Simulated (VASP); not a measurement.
# SnPt3 (Pm-3m) in VASP: single point with PBEsol

Aim: the single point of SnPt3 with PBEsol.

All numbers are computed with VASP 6.6.1; they aren't measurements. Logs are shortened: lines on timing, memory, paths and dates and some standing lists are left out, and cuts for length are marked.

### 1 The cell of the first run

Symmetry: Pm-3m, No. 221, cubic system. The conventional cell has a = 4.006 Å, b = 4.006 Å, c = 4.006 Å, α = 90.00°, β = 90.00°, γ = 90.00°. Sn (site symmetry m-3m) has 12 Pt at 2.83 Å within 3.7 Å. Pt (site symmetry 4/mmm) has 4 Sn at 2.83 Å and 8 Pt at 2.83 Å within 3.7 Å.

### 2 Single point, PBEsol

Input file POSCAR:

```
SnPt3
1.0
    4.0060636017      0.0000000000      0.0000000000
    0.0000000000      4.0060636017      0.0000000000
    0.0000000000      0.0000000000      4.0060636017
Sn Pt
1 3
Direct
    0.0000000000      0.0000000000      0.0000000000
    0.0000000000      0.5000000000      0.5000000000
    0.5000000000      0.0000000000      0.5000000000
    0.5000000000      0.5000000000      0.0000000000
```

Input file INCAR.step1:

```
  PREC = Accurate
  ENCUT = 400
  EDIFF = 1E-6
  ISMEAR = 0
  SIGMA = 0.1
  LREAL = False
  LASPH = True
  NELM = 120
  ALGO = Normal
  ISIF = 2
  LWAVE = False
  LCHARG = True
  LMAXMIX = 4
  GGA = PS
  NBANDS = 30
  GGA_COMPAT = False
  NEDOS = 2001
  LORBIT = 11
```

Input file KPOINTS.step1:

```
Automatic mesh
0
Gamma
  10 10 10
```

Input file INCAR.step2:

```
  PREC = Accurate
  ENCUT = 400
  EDIFF = 1E-6
  ISMEAR = -5
  SIGMA = 0.1
  LREAL = False
  LASPH = True
  NELM = 120
  ALGO = Normal
  ISIF = 2
  LWAVE = False
  LCHARG = False
  LMAXMIX = 4
  GGA = PS
  LORBIT = 11
  NEDOS = 1001
  ICHARG = 11
  GGA_COMPAT = False
```

Input file KPOINTS.step2:

```
Automatic mesh
0
Gamma
  15 15 15
```

Potentials or basis: VASP PAW PBE potentials, release 64 (Sn_d, Pt).

Launch:

```
> cat potpaw_PBE.64/Sn_d/POTCAR potpaw_PBE.64/Pt/POTCAR > POTCAR
> cp INCAR.step1 INCAR
> cp KPOINTS.step1 KPOINTS
> mpirun -np 1 vasp_std > vasp.out
> cp INCAR.step2 INCAR
> cp KPOINTS.step2 KPOINTS
> mpirun -np 1 vasp_std > vasp.out
```

OUTCAR:

```text
PREC = Accurate
   ENCUT = 400
   EDIFF = 1E-6
   ISMEAR = -5
   LREAL = False
   LASPH = True
   NELM = 120
   ISIF = 2
   GGA = PS
   LORBIT = 11
   ICHARG = 11

 ion  position               nearest neighbor table
   1  0.000  0.000  0.000-   2 2.83   3 2.83   4 2.83   2 2.83   3 2.83   2 2.83   4 2.83   2 2.83
                             3 2.83   4 2.83   3 2.83   4 2.83
   2  0.000  0.500  0.500-   1 2.83   3 2.83   4 2.83   1 2.83   4 2.83   1 2.83   3 2.83   1 2.83
                             3 2.83   4 2.83   4 2.83   3 2.83
   3  0.500  0.000  0.500-   1 2.83   2 2.83   4 2.83   1 2.83   4 2.83   2 2.83   4 2.83   4 2.83
                             1 2.83   2 2.83   1 2.83   2 2.83
   4  0.500  0.500  0.000-   1 2.83   2 2.83   3 2.83   2 2.83   3 2.83   1 2.83   3 2.83   3 2.83
                             1 2.83   2 2.83   2 2.83   1 2.83

  LATTYP: Found a simple cubic cell.
 ALAT       =     4.0060636017

  Lattice vectors:

 A1 = (   4.0060636017,   0.0000000000,   0.0000000000)
 A2 = (   0.0000000000,   4.0060636017,   0.0000000000)
 A3 = (   0.0000000000,   0.0000000000,   4.0060636017)

Analysis of symmetry for initial positions (statically):
=====================================================================
 Subroutine PRICEL returns:
 Original cell was already a primitive cell.

 Routine SETGRP: Setting up the symmetry group for a
 simple cubic supercell.

 Subroutine GETGRP returns: Found 48 space group operations
 (whereof 48 operations were pure point group operations)
 out of a pool of 48 trial point group operations.

The static configuration has the point symmetry O_h .

Analysis of symmetry for dynamics (positions and initial velocities):
=====================================================================
 Subroutine PRICEL returns:
 Original cell was already a primitive cell.

 Routine SETGRP: Setting up the symmetry group for a
 simple cubic supercell.

 Subroutine GETGRP returns: Found 48 space group operations
 (whereof 48 operations were pure point group operations)
 out of a pool of 48 trial point group operations.

The dynamic configuration has the point symmetry O_h .

 Subroutine INISYM returns: Found 48 space group operations
 (whereof 48 operations are pure point group operations),
 and found     1 'primitive' translations

----------------------------------------------------------------------------------------

                                     Primitive cell

  volume of cell :      64.2915

  direct lattice vectors                    reciprocal lattice vectors
     4.006063602  0.000000000  0.000000000     0.249621599  0.000000000  0.000000000
     0.000000000  4.006063602  0.000000000     0.000000000  0.249621599  0.000000000
     0.000000000  0.000000000  4.006063602     0.000000000  0.000000000  0.249621599

  length of vectors
     4.006063602  4.006063602  4.006063602     0.249621599  0.249621599  0.249621599

  position of ions in fractional coordinates (direct lattice)
     0.000000000  0.000000000  0.000000000
     0.000000000  0.500000000  0.500000000
     0.500000000  0.000000000  0.500000000
     0.500000000  0.500000000  0.000000000

  ion indices of the primitive-cell ions
   primitive index   ion index
                 1           1
                 2           2
                 3           3
                 4           4

----------------------------------------------------------------------------------------

 KPOINTS: Automatic mesh

Automatic generation of k-mesh.
 Grid dimensions read from file:
 generate k-points for:   15   15   15

 Generating k-lattice:

  Cartesian coordinates                     Fractional coordinates (reciprocal lattice)
     0.016641440  0.000000000  0.000000000     0.066666667  0.000000000  0.000000000
     0.000000000  0.016641440  0.000000000     0.000000000  0.066666667  0.000000000
     0.000000000  0.000000000  0.016641440     0.000000000  0.000000000  0.066666667

  Length of vectors
     0.016641440  0.016641440  0.016641440

  Shift w.r.t. Gamma in fractional coordinates (k-lattice)
     0.000000000  0.000000000  0.000000000

 TETIRR: Found   1667 inequivalent tetrahedra from    20250

 Subroutine IBZKPT returns following result:
 ===========================================

 Found    120 irreducible k-points:

 Following reciprocal coordinates:
            Coordinates               Weight
  0.000000  0.000000  0.000000      1.000000
  0.066667  0.000000  0.000000      6.000000
  0.133333  0.000000  0.000000      6.000000
  0.200000  0.000000  0.000000      6.000000
  0.266667  0.000000  0.000000      6.000000
  0.333333  0.000000  0.000000      6.000000
[... 16 lines left out ...]
  0.266667  0.200000  0.000000     24.000000
  0.333333  0.200000  0.000000     24.000000
 [... further k-points ...]
   k-points           NKPTS =    120   k-points in BZ     NKDIM =    120   number of bands    NBANDS=     26
   number of dos      NEDOS =   1001   number of ions     NIONS =      4
   total plane-waves  NPLWV =  21952
   dimension x,y,z NGX =    28 NGY =   28 NGZ =   28
   dimension x,y,z NGXF=    56 NGYF=   56 NGZF=   56
   ions per type =               1   3
   NGX,Y,Z   is equivalent  to a cutoff of  11.62, 11.62, 11.62 a.u.
   NGXF,Y,Z  is equivalent  to a cutoff of  23.24, 23.24, 23.24 a.u.
 SYSTEM =  unknown system
   PREC   = accura    normal or accurate (medium, high low for compatibility)
   ISTART =      0    job   : 0-new  1-cont  2-samecut
   ICHARG =     11    charge: 1-file 2-atom 10-const
   ISPIN  =      1    spin polarized calculation?
   LNONCOLLINEAR =      F non collinear calculations
   LSORBIT =      F    spin-orbit coupling
   LASPH  =      T    aspherical Exc in radial PAW
   ENCUT  =  400.0 eV  29.40 Ry    5.42 a.u.   6.53  6.53  6.53*2*pi/ulx,y,z
   NELM   =    120;   NELMIN=  2; NELMDL=  0     # of ELM steps
   EDIFF  = 0.1E-05   stopping-criterion for ELM
   LREAL  =      F    real-space projection
   EDIFFG = 0.1E-04   stopping-criterion for IOM
   NSW    =      0    number of steps for IOM
   IBRION =     -1    ionic relax: 0-MD 1-quasi-New 2-CG
   NFREE  =      0    steps in history (QN), initial steepest desc. (CG)
   ISIF   =      2    stress and relaxation
   ISYM   =      2    0-nonsym 1-usesym 2-fastsym
   POTIM  = 0.5000    time-step for ionic-motion
   TEBEG  =    0.0;   TEEND  =   0.0 temperature during run
   PSTRESS=    0.0 pullay stress
   NELECT =      44.0000    total number of electrons
   NUPDOWN=      -1.0000    fix difference up-down
   EMIN   =  10.00;   EMAX   =-10.00  energy-range for DOS
   EFERMI =   0.00;   METHOD = LEGACY
   ISMEAR =    -5;   SIGMA  =   0.10  broadening in eV -4-tet -1-fermi 0-gaus
   EFERMI_NEDOS =   21; number of points for ismear=-14 and -15
   IALGO  =     38    algorithm
   IMIX   =      4    mixing-type and parameters
     AMIX     =   0.40;   BMIX     =  1.00
     AMIX_MAG =   1.60;   BMIX_MAG =  1.00
  volume/ion in A,a.u.               =      16.07       108.47
  Fermi-wavevector in a.u.,A,eV,Ry     =   1.442695  2.726298 28.318746  2.081369
  Thomas-Fermi vector in A             =   2.561186
   LORBIT       =     11    0 simple, 1 ext, 2 COOP (PROOUT), +10 PAW based schemes
   GGA     = PS    functional components
   LHFCALC =     F    Hartree Fock is set to
   AEXX    =    0.0000 exact exchange contribution
   IVDW    =     0    specifies the selected vdW correction
   LEPSILON=     F    determine dielectric tensor
   LRPA    =     F    only Hartree local field effects (RPA)
 non-spin polarized calculation
 Fermi weights with tetrahedron method with Bloechl corrections
  energy-cutoff  :      400.00
  volume of cell :       64.29
 maximum number of plane-waves:      1201
 NGX is ok and might be reduce to    28

 number of electron      44.0000004 magnetization

 Free energy of the ion-electron system (eV)
  ---------------------------------------------------
  ext. energy  EPLUGINS =         0.00000000
  ---------------------------------------------------
  free energy    TOTEN  =       -26.72824506 eV

  energy without entropy =      -26.72824506  energy(sigma->0) =      -26.72824506

 E-fermi :  11.7399     XC(G=0): -13.2254

 val. band max:       11.7641547291   @ k =   0.4000   0.0667   0.0000
 cond. band min:      11.7340474397   @ k =   0.4667   0.4667   0.3333
 fundamental gap:     -0.0301072894
 Fermi energy:        11.7399235879

 k-point     1 :       0.0000    0.0000    0.0000
  band No.  band energies     occupation
      1     -10.1465      2.00000
      2     -10.1465      2.00000
      3     -10.1306      2.00000
      4     -10.1306      2.00000
      5     -10.1306      2.00000
      6      -0.3031      2.00000
[... 18 lines left out ...]
     25      14.6405      0.00000
     26      17.9350      0.00000

 k-point     2 :       0.0667    0.0000    0.0000
  band No.  band energies     occupation
      1     -10.1458      2.00000
      2     -10.1446      2.00000
      3     -10.1305      2.00000
      4     -10.1300      2.00000
      5     -10.1300      2.00000
      6      -0.2530      2.00000
[... 18 lines left out ...]
     25      14.7948      0.00000
     26      17.7917      0.00000

 k-point     3 :       0.1333    0.0000    0.0000
  band No.  band energies     occupation
      1     -10.1439      2.00000
      2     -10.1392      2.00000
      3     -10.1302      2.00000
      4     -10.1282      2.00000
      5     -10.1282      2.00000
      6      -0.1038      2.00000
[... 18 lines left out ...]
     25      14.9618      0.00000
     26      17.7418      0.00000

 k-point     4 :       0.2000    0.0000    0.0000
  band No.  band energies     occupation
      1     -10.1411      2.00000
      2     -10.1313      2.00000
      3     -10.1297      2.00000
      4     -10.1256      2.00000
      5     -10.1256      2.00000
      6       0.1410      2.00000
[... 18 lines left out ...]
     25      14.7759      0.00000
     26      17.8404      0.00000

 k-point     5 :       0.2667    0.0000    0.0000
  band No.  band energies     occupation
      1     -10.1378      2.00000
      2     -10.1291      2.00000
      3     -10.1226      2.00000
      4     -10.1226      2.00000
      5     -10.1222      2.00000
      6       0.4741      2.00000
[... 18 lines left out ...]
     25      14.3805      0.00000
     26      17.7767      0.00000

 k-point     6 :       0.3333    0.0000    0.0000
  band No.  band energies     occupation
      1     -10.1348      2.00000
      2     -10.1285      2.00000
      3     -10.1198      2.00000
      4     -10.1198      2.00000
      5     -10.1135      2.00000
      6       0.8809      2.00000
[... 427 lines left out ...]
 k-point    21 :       0.4667    0.1333    0.0000
  band No.  band energies     occupation
      1     -10.1272      2.00000
      2     -10.1259      2.00000
      3     -10.1208      2.00000
      4     -10.1163      2.00000
      5     -10.1000      2.00000
      6       1.8214      2.00000
[... 18 lines left out ...]
     25      15.8134      0.00000
     26      15.8768      0.00000

 k-point    22 :       0.2000    0.2000    0.0000
  band No.  band energies     occupation
      1     -10.1355      2.00000
      2     -10.1255      2.00000
      3     -10.1244      2.00000
      4     -10.1227      2.00000
      5     -10.1215      2.00000
      6       0.5621      2.00000
[... 18 lines left out ...]
     25      15.1424      0.00000
     26      17.6116      0.00000

 k-point    23 :       0.2667    0.2000    0.0000
  band No.  band energies     occupation
      1     -10.1334      2.00000
      2     -10.1247      2.00000
      3     -10.1220      2.00000
      4     -10.1217      2.00000
      5     -10.1136      2.00000
      6       0.8751      2.00000
[... 18 lines left out ...]
     25      14.7449      0.00000
     26      17.1204      0.00000

 k-point    24 :       0.3333    0.2000    0.0000
  band No.  band energies     occupation
      1     -10.1310      2.00000
      2     -10.1242      2.00000
      3     -10.1214      2.00000
      4     -10.1194      2.00000
      5     -10.1058      2.00000
      6       1.2526      2.00000
[... 18 lines left out ...]
     25      14.9709      0.00000
     26      16.6241      0.00000

 [... further k-points ...]

------------------------ aborting loop because EDIFF is reached ----------------------------------------

  FORCE on cell =-STRESS in cart. coord.  units (eV):
  Direction    XX          YY          ZZ          XY          YZ          ZX
  --------------------------------------------------------------------------------------
  -------------------------------------------------------------------------------------
  Total        0.0125474      0.0125474      0.0125474     -0.0000000     -0.0000000      0.0000000
  in kB        0.3126873      0.3126873      0.3126873     -0.0000000     -0.0000000      0.0000000
  external PRESSURE =       0.3126873 kB  Pullay stress =       0.0000000 kB

 VOLUME and BASIS-vectors are now :
 -----------------------------------------------------------------------------
  energy-cutoff  :      400.00
  volume of cell :       64.29
      direct lattice vectors                 reciprocal lattice vectors
     4.006063602  0.000000000  0.000000000     0.249621599  0.000000000  0.000000000
     0.000000000  4.006063602  0.000000000     0.000000000  0.249621599  0.000000000
     0.000000000  0.000000000  4.006063602     0.000000000  0.000000000  0.249621599

 POSITION                                       TOTAL-FORCE (eV/Angst)
 -----------------------------------------------------------------------------------
      0.00000      0.00000      0.00000         0.000000      0.000000      0.000000
      0.00000      2.00303      2.00303         0.000000      0.000000      0.000000
      2.00303      0.00000      2.00303         0.000000      0.000000      0.000000
      2.00303      2.00303      0.00000         0.000000      0.000000      0.000000
 -----------------------------------------------------------------------------------
    total drift:                                0.000000      0.000000      0.000000

  FREE ENERGIE OF THE ION-ELECTRON SYSTEM (eV)
  ---------------------------------------------------
  free  energy   TOTEN  =       -26.7282450572 eV

  energy  without entropy=      -26.7282450572  energy(sigma->0) =      -26.72824506

 total charge

# of ion       s       p       d       tot
------------------------------------------
    1        1.063   1.105  10.148  12.317
    2        0.604   0.566   8.168   9.338
    3        0.604   0.566   8.168   9.338
    4        0.604   0.566   8.168   9.338
--------------------------------------------------
tot          2.877   2.801  34.653  40.331
```

It took 4.1 min on 1 thread of Intel Xeon 8481C, shared host; peak memory 0.24 GiB.

Results:

```yaml
Valence_electrons_inside_the_program's_atomic_spheres: Sn 12.32; Pt 9.34
```

Levels at points of the mesh, in eV from the Fermi level:
| k point | band 19 | band 20 | band 21 | band 22 | band 23 | band 24 | band 25 | band 26 |
| --- | --- | --- | --- | --- | --- | --- | --- | --- |
| (0.00, 0.00, 0.00) | -1.24 | -1.24 | -0.42 | 0.13 | 0.13 | 0.13 | 2.90 | 6.20 |

Caveat: the PAW data sets were made with another functional, which shifts forces and pressure a little; spin-orbit coupling is left out, which moves the levels of the heavy elements.
